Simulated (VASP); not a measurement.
# YSb (I4/mmm) in VASP: notebook, part 2 of 2

VASP 6.6.1. The steps go on from the part before.

## Step 3: Single point, PBEsol (strain +0.050 along x and y, +0.000 along z)

INCAR

```
ALGO = Normal
EDIFF = 1E-6
ENCUT = 520
GGA = PS
ISIF = 2
ISMEAR = 0
LASPH = True
LCHARG = False
LREAL = False
LWAVE = False
NBANDS = 15
NELM = 100
PREC = Accurate
SIGMA = 0.15
```

KPOINTS

```
k-points
0
Gamma
  14 14 14
```

POSCAR

```
YSb
1.0
    0.0000000000      3.2497500000      3.0950000000
    3.2497500000      0.0000000000      3.0950000000
    3.2497500000      3.2497500000      0.0000000000
Y Sb
1 1
Direct
    0.5000000000      0.5000000000      0.5000000000
    0.0000000000      0.0000000000      0.0000000000
```

Potentials or basis: VASP PAW PBE potentials, release 64 (Y_sv, Sb).

Command:

```bash
$ cat potpaw_PBE.64/Y_sv/POTCAR potpaw_PBE.64/Sb/POTCAR > POTCAR
$ mpirun -np 1 vasp_std > vasp.out
```

OUTCAR:

```text
EDIFF = 1E-6
   ENCUT = 520
   GGA = PS
   ISIF = 2
   ISMEAR = 0
   LASPH = True
   LREAL = False
   NELM = 100
   PREC = Accurate

 ion  position               nearest neighbor table
   1  0.500  0.500  0.500-   2 3.10   2 3.10   2 3.25   2 3.25   2 3.25   2 3.25
   2  0.000  0.000  0.000-   1 3.10   1 3.10   1 3.25   1 3.25   1 3.25   1 3.25

  LATTYP: Found a body centered tetragonal cell.
 ALAT       =     4.5958405243
 C/A-ratio  =     1.3468700594

  Lattice vectors:

 A1 = (   0.0000000000,  -3.2497500000,  -3.0950000000)
 A2 = (   0.0000000000,   3.2497500000,  -3.0950000000)
 A3 = (   3.2497500000,   0.0000000000,   3.0950000000)

Analysis of symmetry for initial positions (statically):
=====================================================================
 Subroutine PRICEL returns:
 Original cell was already a primitive cell.

 Routine SETGRP: Setting up the symmetry group for a
 body centered tetragonal supercell.

 Subroutine GETGRP returns: Found 16 space group operations
 (whereof 16 operations were pure point group operations)
 out of a pool of 16 trial point group operations.

The static configuration has the point symmetry D_4h.

Analysis of symmetry for dynamics (positions and initial velocities):
=====================================================================
 Subroutine PRICEL returns:
 Original cell was already a primitive cell.

 Routine SETGRP: Setting up the symmetry group for a
 body centered tetragonal supercell.

 Subroutine GETGRP returns: Found 16 space group operations
 (whereof 16 operations were pure point group operations)
 out of a pool of 16 trial point group operations.

The dynamic configuration has the point symmetry D_4h.

 Subroutine INISYM returns: Found 16 space group operations
 (whereof 16 operations are pure point group operations),
 and found     1 'primitive' translations

[... 116 lines left out ...]
  Fermi-wavevector in a.u.,A,eV,Ry     =   1.024042  1.935160 14.267926  1.048663
  Thomas-Fermi vector in A             =   2.157808
   LORBIT       =      0    0 simple, 1 ext, 2 COOP (PROOUT), +10 PAW based schemes
   GGA     = PS    functional components
   LHFCALC =     F    Hartree Fock is set to
   AEXX    =    0.0000 exact exchange contribution
   IVDW    =     0    specifies the selected vdW correction
   LEPSILON=     F    determine dielectric tensor
   LRPA    =     F    only Hartree local field effects (RPA)
 non-spin polarized calculation
 Gauss-broadening in eV      SIGMA  =   0.15
  energy-cutoff  :      520.00
  volume of cell :       65.37
 maximum number of plane-waves:      1786
 NGX is ok and might be reduce to    36
   NGX = 17   NGY = 17   NGZ = 17

 number of electron      16.0000000 magnetization

 Free energy of the ion-electron system (eV)
  ---------------------------------------------------
  ext. energy  EPLUGINS =         0.00000000
  ---------------------------------------------------
  free energy    TOTEN  =       -13.56889910 eV

  energy without entropy =      -13.56575662  energy(sigma->0) =      -13.56732786

 E-fermi :   4.3085     XC(G=0):  -9.3824

 val. band max:        4.3041318615   @ k =   0.5000   0.0000   0.4286
 cond. band min:       4.3243301226   @ k =   0.4286   0.3571   0.0000
 fundamental gap:      0.0201982611
 Fermi energy:         4.3084798676

 k-point     1 :       0.0000    0.0000    0.0000
  band No.  band energies     occupation
      1     -38.8941      2.00000
      2     -18.8527      2.00000
      3     -18.8527      2.00000
      4     -18.8237      2.00000
      5      -5.2464      2.00000
      6       4.8426      0.00000
      7       4.8426      0.00000
      8       4.8814      0.00000
      9       5.2423      0.00000
     10       5.2423      0.00000
     11       5.5202      0.00000
     12       5.7288      0.00000
     13       5.8200      0.00000
     14       7.4478      0.00000
[... 401 lines left out ...]
      2     -18.8738      2.00000
      3     -18.8615      2.00000
      4     -18.8392      2.00000
      5      -4.6263      2.00000
      6       1.8441      2.00000
      7       3.1772      2.00000
      8       3.3967      2.00000
      9       5.2307      0.00000
     10       6.2425      0.00000
     11       6.5564      0.00000
     12       7.4781      0.00000
     13       7.8381      0.00000
     14      10.4734      0.00000
     15      11.7106      0.00000

 [... further k-points ...]
[... 5 lines left out ...]
  --------------------------------------------------------------------------------------
  -------------------------------------------------------------------------------------
  Total       -3.1214952     -3.1214952     -1.4554287      0.0000000      0.0000000      0.0000000
  in kB      -76.5037448    -76.5037448    -35.6706461      0.0000000      0.0000000      0.0000000
  external PRESSURE =     -62.8927119 kB  Pullay stress =       0.0000000 kB

 VOLUME and BASIS-vectors are now :
 -----------------------------------------------------------------------------
  energy-cutoff  :      520.00
  volume of cell :       65.37
      direct lattice vectors                 reciprocal lattice vectors
     0.000000000  3.249750000  3.095000000    -0.153857989  0.153857989  0.161550889
     3.249750000  0.000000000  3.095000000     0.153857989 -0.153857989  0.161550889
     3.249750000  3.249750000  0.000000000     0.153857989  0.153857989 -0.161550889

 POSITION                                       TOTAL-FORCE (eV/Angst)
 -----------------------------------------------------------------------------------
      3.24975      3.24975      3.09500         0.000000      0.000000      0.000000
      0.00000      0.00000      0.00000        -0.000000     -0.000000      0.000000
 -----------------------------------------------------------------------------------
    total drift:                                0.000000      0.000000      0.000000

  FREE ENERGIE OF THE ION-ELECTRON SYSTEM (eV)
  ---------------------------------------------------
  free  energy   TOTEN  =       -13.5688990971 eV

  energy  without entropy=      -13.5657566185  energy(sigma->0) =      -13.56732786
```

OSZICAR:

```text
N       E                     dE             d eps       ncg     rms          rms(c)
DAV:   1     0.521241738982E+02    0.52124E+02   -0.68541E+03  7336   0.913E+02
DAV:   2    -0.104344582986E+02   -0.62559E+02   -0.59101E+02  9776   0.203E+02
DAV:   3    -0.144787281374E+02   -0.40443E+01   -0.40016E+01 12702   0.357E+01
DAV:   4    -0.145716051155E+02   -0.92877E-01   -0.92836E-01  9099   0.505E+00
DAV:   5    -0.145733150125E+02   -0.17099E-02   -0.17098E-02 10621   0.639E-01    0.213E+01
DAV:   6    -0.136643472359E+02    0.90897E+00   -0.10256E+00  8238   0.569E+00    0.162E+01
DAV:   7    -0.135907867844E+02    0.73560E-01   -0.57380E-01  9983   0.431E+00    0.509E+00
DAV:   8    -0.135742563687E+02    0.16530E-01   -0.15713E-01  8118   0.236E+00    0.515E-01
DAV:   9    -0.135688813840E+02    0.53750E-02   -0.16557E-02  8153   0.851E-01    0.234E-01
DAV:  10    -0.135688862347E+02   -0.48508E-05   -0.98526E-04  9210   0.241E-01    0.242E-01
DAV:  11    -0.135689070198E+02   -0.20785E-04   -0.16160E-04  9664   0.110E-01    0.138E-01
DAV:  12    -0.135689006243E+02    0.63955E-05   -0.78465E-06  9210   0.249E-02    0.223E-02
DAV:  13    -0.135688992300E+02    0.13943E-05   -0.30937E-06 10539   0.907E-03    0.811E-03
DAV:  14    -0.135688990971E+02    0.13292E-06   -0.16310E-07  4759   0.266E-03
   1 F= -.13568899E+02 E0= -.13567328E+02  d E =-.314248E-02
```

stdout:

```text
POSCAR found type information on POSCAR Y Sb
 POSCAR found :  2 types and       2 ions
 scaLAPACK will be used
 -----------------------------------------------------------------------------
|                                                                             |
|                                                                             |
|     You enforced a specific xc type in the INCAR file but a different       |
|     I HOPE YOU KNOW WHAT YOU ARE DOING!                                     |
|                                                                             |
 -----------------------------------------------------------------------------

 LDA part: xc-table for (Slater+PW92), standard interpolation
 POSCAR, INCAR and KPOINTS ok, starting setup
 FFT: planning ... GRIDC
 FFT: planning ... GRID_SOFT
 FFT: planning ... GRID
 WAVECAR not read
 entering main loop
```

Wall time 84 s (1 thread of Intel Xeon 6975P-C (Granite Rapids), shared host); peak memory 0.43 GiB.

What came out:

| Quantity | Value |
| --- | --- |
| Free energy | -13.5689 eV |
| Pressure | -6.3 GPa |
| Band gap on the k mesh | zero (band 8 reaches 4.88 eV, above the bottom of band 9 at 3.97 eV) |

Caveat: the cell differs from its parent crystal (strain +0.050 along x and y, +0.000 along z); the PAW data sets were made with another functional, which shifts forces and pressure a little; spin-orbit coupling is left out, which moves the levels of the heavy elements.

## Step 4: Single point, PBEsol (strain -0.050 along x and y, +0.025 along z)

INCAR

```
  PREC = Accurate
  ENCUT = 520
  EDIFF = 1E-6
  ISMEAR = 0
  SIGMA = 0.15
  LREAL = F
  LASPH = T
  NELM = 60
  ALGO = Normal
  ISIF = 2
  LWAVE = F
  LCHARG = F
  GGA = PS
  NBANDS = 15
```

KPOINTS

```
regular mesh
0
Gamma
  14 14 14
```

POSCAR

```
YSb
1.0
    0.0000000000      2.9402500000      3.1723750000
    2.9402500000      0.0000000000      3.1723750000
    2.9402500000      2.9402500000      0.0000000000
Y Sb
1 1
Direct
    0.5000000000      0.5000000000      0.5000000000
    0.0000000000      0.0000000000      0.0000000000
```

Command:

```bash
$ cat potpaw_PBE.64/Y_sv/POTCAR potpaw_PBE.64/Sb/POTCAR > POTCAR
$ mpirun -np 1 vasp_std > vasp.out
```

Wall time 97 s (1 thread of Intel Xeon Platinum 8488C (Sapphire Rapids), shared host); peak memory 0.38 GiB.

Results (log left out):

```
Free energy            : -13.6521 eV
Pressure               : 4.1 GPa
Band gap on the k mesh : zero (band 8 reaches 6.60 eV, above the bottom of band 9 at 4.98 eV)
```

Stress tensor (GPa, compression positive):
```
 7.99  0.00  0.00
 0.00  7.99  0.00
 0.00  0.00 -3.76
```

Levels at points of the mesh, in eV from the Fermi level:
```tsv
k point	band 6	band 7	band 8	band 9	band 10	band 11
(0.00, 0.00, 0.00)	0.73	0.76	0.99	0.99	1.26	1.26
(0.50, 0.00, 0.00)	-4.46	-1.98	-1.87	3.00	3.19	3.43
(0.50, 0.50, 0.00)	-3.24	-0.62	-0.36	-0.36	2.68	3.35
(0.50, 0.00, 0.50)	-2.84	-0.84	-0.75	-0.63	2.61	3.40
```

Caveat: the cell differs from its parent crystal (strain -0.050 along x and y, +0.025 along z); the PAW data sets were made with another functional, which shifts forces and pressure a little; spin-orbit coupling is left out, which moves the levels of the heavy elements.

## Step 5: Single point, PBEsol (strain -0.050 along x and y, +0.050 along z)

INCAR

```
PREC = Accurate
ENCUT = 520
EDIFF = 1E-6
ISMEAR = 0
SIGMA = 0.15
LREAL = F
LASPH = T
NELM = 80
ALGO = Normal
ISIF = 2
LWAVE = F
LCHARG = F
GGA = PS
NBANDS = 15
```

KPOINTS

```
Automatic mesh
0
Gamma
  14 14 14
```

POSCAR

```
YSb
1.0
    0.0000000000      2.9402500000      3.2497500000
    2.9402500000      0.0000000000      3.2497500000
    2.9402500000      2.9402500000      0.0000000000
Y Sb
1 1
Direct
    0.5000000000      0.5000000000      0.5000000000
    0.0000000000      0.0000000000      0.0000000000
```

Command:

```bash
$ cat potpaw_PBE.64/Y_sv/POTCAR potpaw_PBE.64/Sb/POTCAR > POTCAR
$ mpirun -np 1 vasp_std > vasp.out
```

Run time: 2.2 min. Hardware: 1 thread of Intel Xeon Platinum 8488C (Sapphire Rapids), shared host; peak memory 0.39 GiB.

The run converged. Its results:

```yaml
Free_energy: -13.6106 eV
Pressure: 2.9 GPa
Band_gap_on_the_k_mesh: zero (band 8 reaches 6.37 eV, above the bottom of band 9 at 4.85 eV)
```

Stress tensor (GPa, compression positive):
```
 7.43  0.00  0.00
 0.00  7.43  0.00
 0.00  0.00 -6.07
```

Levels at points of the mesh, in eV from the Fermi level:
```tsv
k point	band 4	band 5	band 6	band 7	band 8	band 9	band 10	band 11	band 12	band 13
(0.00, 0.00, 0.00)	-22.55	-10.09	0.63	0.67	0.95	0.95	1.27	1.32	1.32	2.01
(0.50, 0.00, 0.00)	-22.54	-8.41	-4.40	-1.98	-1.85	2.92	3.14	3.32	3.37	5.92
(0.50, 0.50, 0.00)	-22.58	-9.01	-3.27	-0.58	-0.30	-0.30	2.60	3.26	3.71	3.71
(0.50, 0.00, 0.50)	-22.62	-8.78	-2.78	-0.92	-0.78	-0.58	2.47	3.35	3.39	3.98
```

Caveat: the cell differs from its parent crystal (strain -0.050 along x and y, +0.050 along z); the PAW data sets were made with another functional, which shifts forces and pressure a little; spin-orbit coupling is left out, which moves the levels of the heavy elements.

## Step 6: Single point, PBEsol (strain +0.000 along x and y, -0.050 along z)

INCAR

```
SYSTEM = YSb
PREC = Accurate ; ENCUT = 520
EDIFF = 1E-7 ; ISMEAR = 0
SIGMA = 0.15 ; LREAL = .FALSE.
LASPH = .TRUE. ; NELM = 80
ALGO = Normal ; ISIF = 2
LWAVE = .FALSE. ; LCHARG = .FALSE.
GGA = PS ; NBANDS = 15
```

KPOINTS

```
Automatic mesh
0
G
  14 14 14
  0 0 0
```

POSCAR

```
YSb
1.0
    0.0000000000      3.0950000000      2.9402500000
    3.0950000000      0.0000000000      2.9402500000
    3.0950000000      3.0950000000      0.0000000000
Y Sb
1 1
Direct
    0.5000000000      0.5000000000      0.5000000000
    0.0000000000      0.0000000000      0.0000000000
```

Potentials or basis: VASP PAW PBE potentials, release 64 (Y_sv, Sb).

Command:

```bash
$ cat potpaw_PBE.64/Y_sv/POTCAR potpaw_PBE.64/Sb/POTCAR > POTCAR
$ mpirun -np 1 vasp_std > vasp.out
```

Wall time 2.5 min (1 thread of Intel Xeon Platinum 8488C (Sapphire Rapids), shared host); peak memory 0.39 GiB.

It converged, with:

```yaml
Free_energy: -13.7257 eV
Pressure: 1.6 GPa
Band_gap_on_the_k_mesh: zero (band 8 reaches 6.34 eV, above the bottom of band 9 at 4.80 eV)
```

Stress tensor (GPa, compression positive):
```
-1.35  0.00  0.00
 0.00 -1.35  0.00
 0.00  0.00  7.47
```

Levels at points of the mesh, in eV from the Fermi level:
| k point | band 5 | band 6 | band 7 | band 8 | band 9 | band 10 | band 11 | band 12 |
| --- | --- | --- | --- | --- | --- | --- | --- | --- |
| (0.00, 0.00, 0.00) | -10.06 | 0.80 | 0.80 | 0.95 | 0.96 | 0.96 | 1.31 | 1.64 |
| (0.50, 0.00, 0.00) | -8.41 | -4.38 | -1.90 | -1.85 | 2.93 | 3.09 | 3.31 | 3.41 |
| (0.50, 0.50, 0.00) | -8.74 | -2.76 | -0.89 | -0.89 | -0.59 | 2.72 | 3.07 | 3.70 |
| (0.50, 0.00, 0.50) | -8.85 | -3.05 | -0.60 | -0.57 | -0.57 | 2.54 | 3.21 | 3.62 |

Caveat: the cell differs from its parent crystal (strain +0.000 along x and y, -0.050 along z); the PAW data sets were made with another functional, which shifts forces and pressure a little; spin-orbit coupling is left out, which moves the levels of the heavy elements.

## Step 7: Overview

```tsv
cell	gap on the mesh (eV)	pressure (GPa)
a = 4.435, b = 4.435, c = 4.596 Å, angles 58.8, 58.8, 62.4°, 2 atoms	none	-4.9
a = 4.488, b = 4.488, c = 4.596 Å, angles 59.2, 59.2, 61.6°, 2 atoms	none	-6.3
a = 4.325, b = 4.325, c = 4.158 Å, angles 61.3, 61.3, 57.5°, 2 atoms	none	4.1
a = 4.382, b = 4.382, c = 4.158 Å, angles 61.7, 61.7, 56.6°, 2 atoms	none	2.9
a = 4.269, b = 4.269, c = 4.377 Å, angles 59.2, 59.2, 61.7°, 2 atoms	none	1.6
```

Alike in all rows: task single point; level PBEsol; potentials or basis VASP PAW PBE potentials, release 64 (Y_sv, Sb); no spin polarisation; k mesh 14 × 14 × 14; cutoff (eV) 520; smearing gaussian 0.15 eV.

Caveats: the PAW data sets were made with another functional, which shifts forces and pressure a little; spin-orbit coupling is left out, which moves the levels of the heavy elements.

Absolute energies hang on the potentials; compare differences alone.
